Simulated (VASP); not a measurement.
Here is a VASP 6.6.1 calculation.

File INCAR:

```
SYSTEM = MgSi2P4
ALGO = Fast
EDIFF = 1E-7
ENCUT = 520
GGA = PE
ISIF = 2
ISMEAR = 1
LASPH = .True.
LCHARG = .False.
LREAL = .False.
LWAVE = .False.
NBANDS = 24
NELM = 100
PREC = Accurate
SIGMA = 0.15
```

File KPOINTS:

```
k-points
0
Gamma
  3 3 3
  0 0 0
```

The input POSCAR:

```
MgSi2P4
1.0
    0.0000000000      5.7294450000      0.0000002800
    5.7294450000      0.0000000000      0.0000002800
    2.8647227500      2.8647227500     -5.0492007200
P Si Mg
4 2 1
Direct
    0.7772012462      0.2398188296      0.1959370086
    0.8311697345      0.8859258235      0.7865035876
    0.0338787185      0.5584829341      0.1884914502
    0.3579332189      0.3831923845      0.7160781296
    0.0107930169      0.0200045548     -0.0339701273
    0.7019290069      0.2243754218      0.5767386604
    0.4428428412      0.5294315073      0.2377149055
```

Potentials or basis: VASP PAW PBE potentials, release 64 (P, Si, Mg).

Launch:

```console
$ cat potpaw_PBE.64/P/POTCAR potpaw_PBE.64/Si/POTCAR potpaw_PBE.64/Mg/POTCAR > POTCAR
$ mpirun -np 1 vasp_std > vasp.out
```

(1) Predict the largest force.

(2) Predict the pressure.

## Answers

(1) 0.199 eV/Å.

(2) 1.6 GPa.

Caveat: the k mesh is coarse (spacing up to 0.42 Å⁻¹), so the values aren't converged.

Cost: the PBE single point behind this (7 atoms in its input) needed 56 s (wall time) on one MPI rank of AMD EPYC 9R45 (Zen 5). The host was shared, so the time is rough.
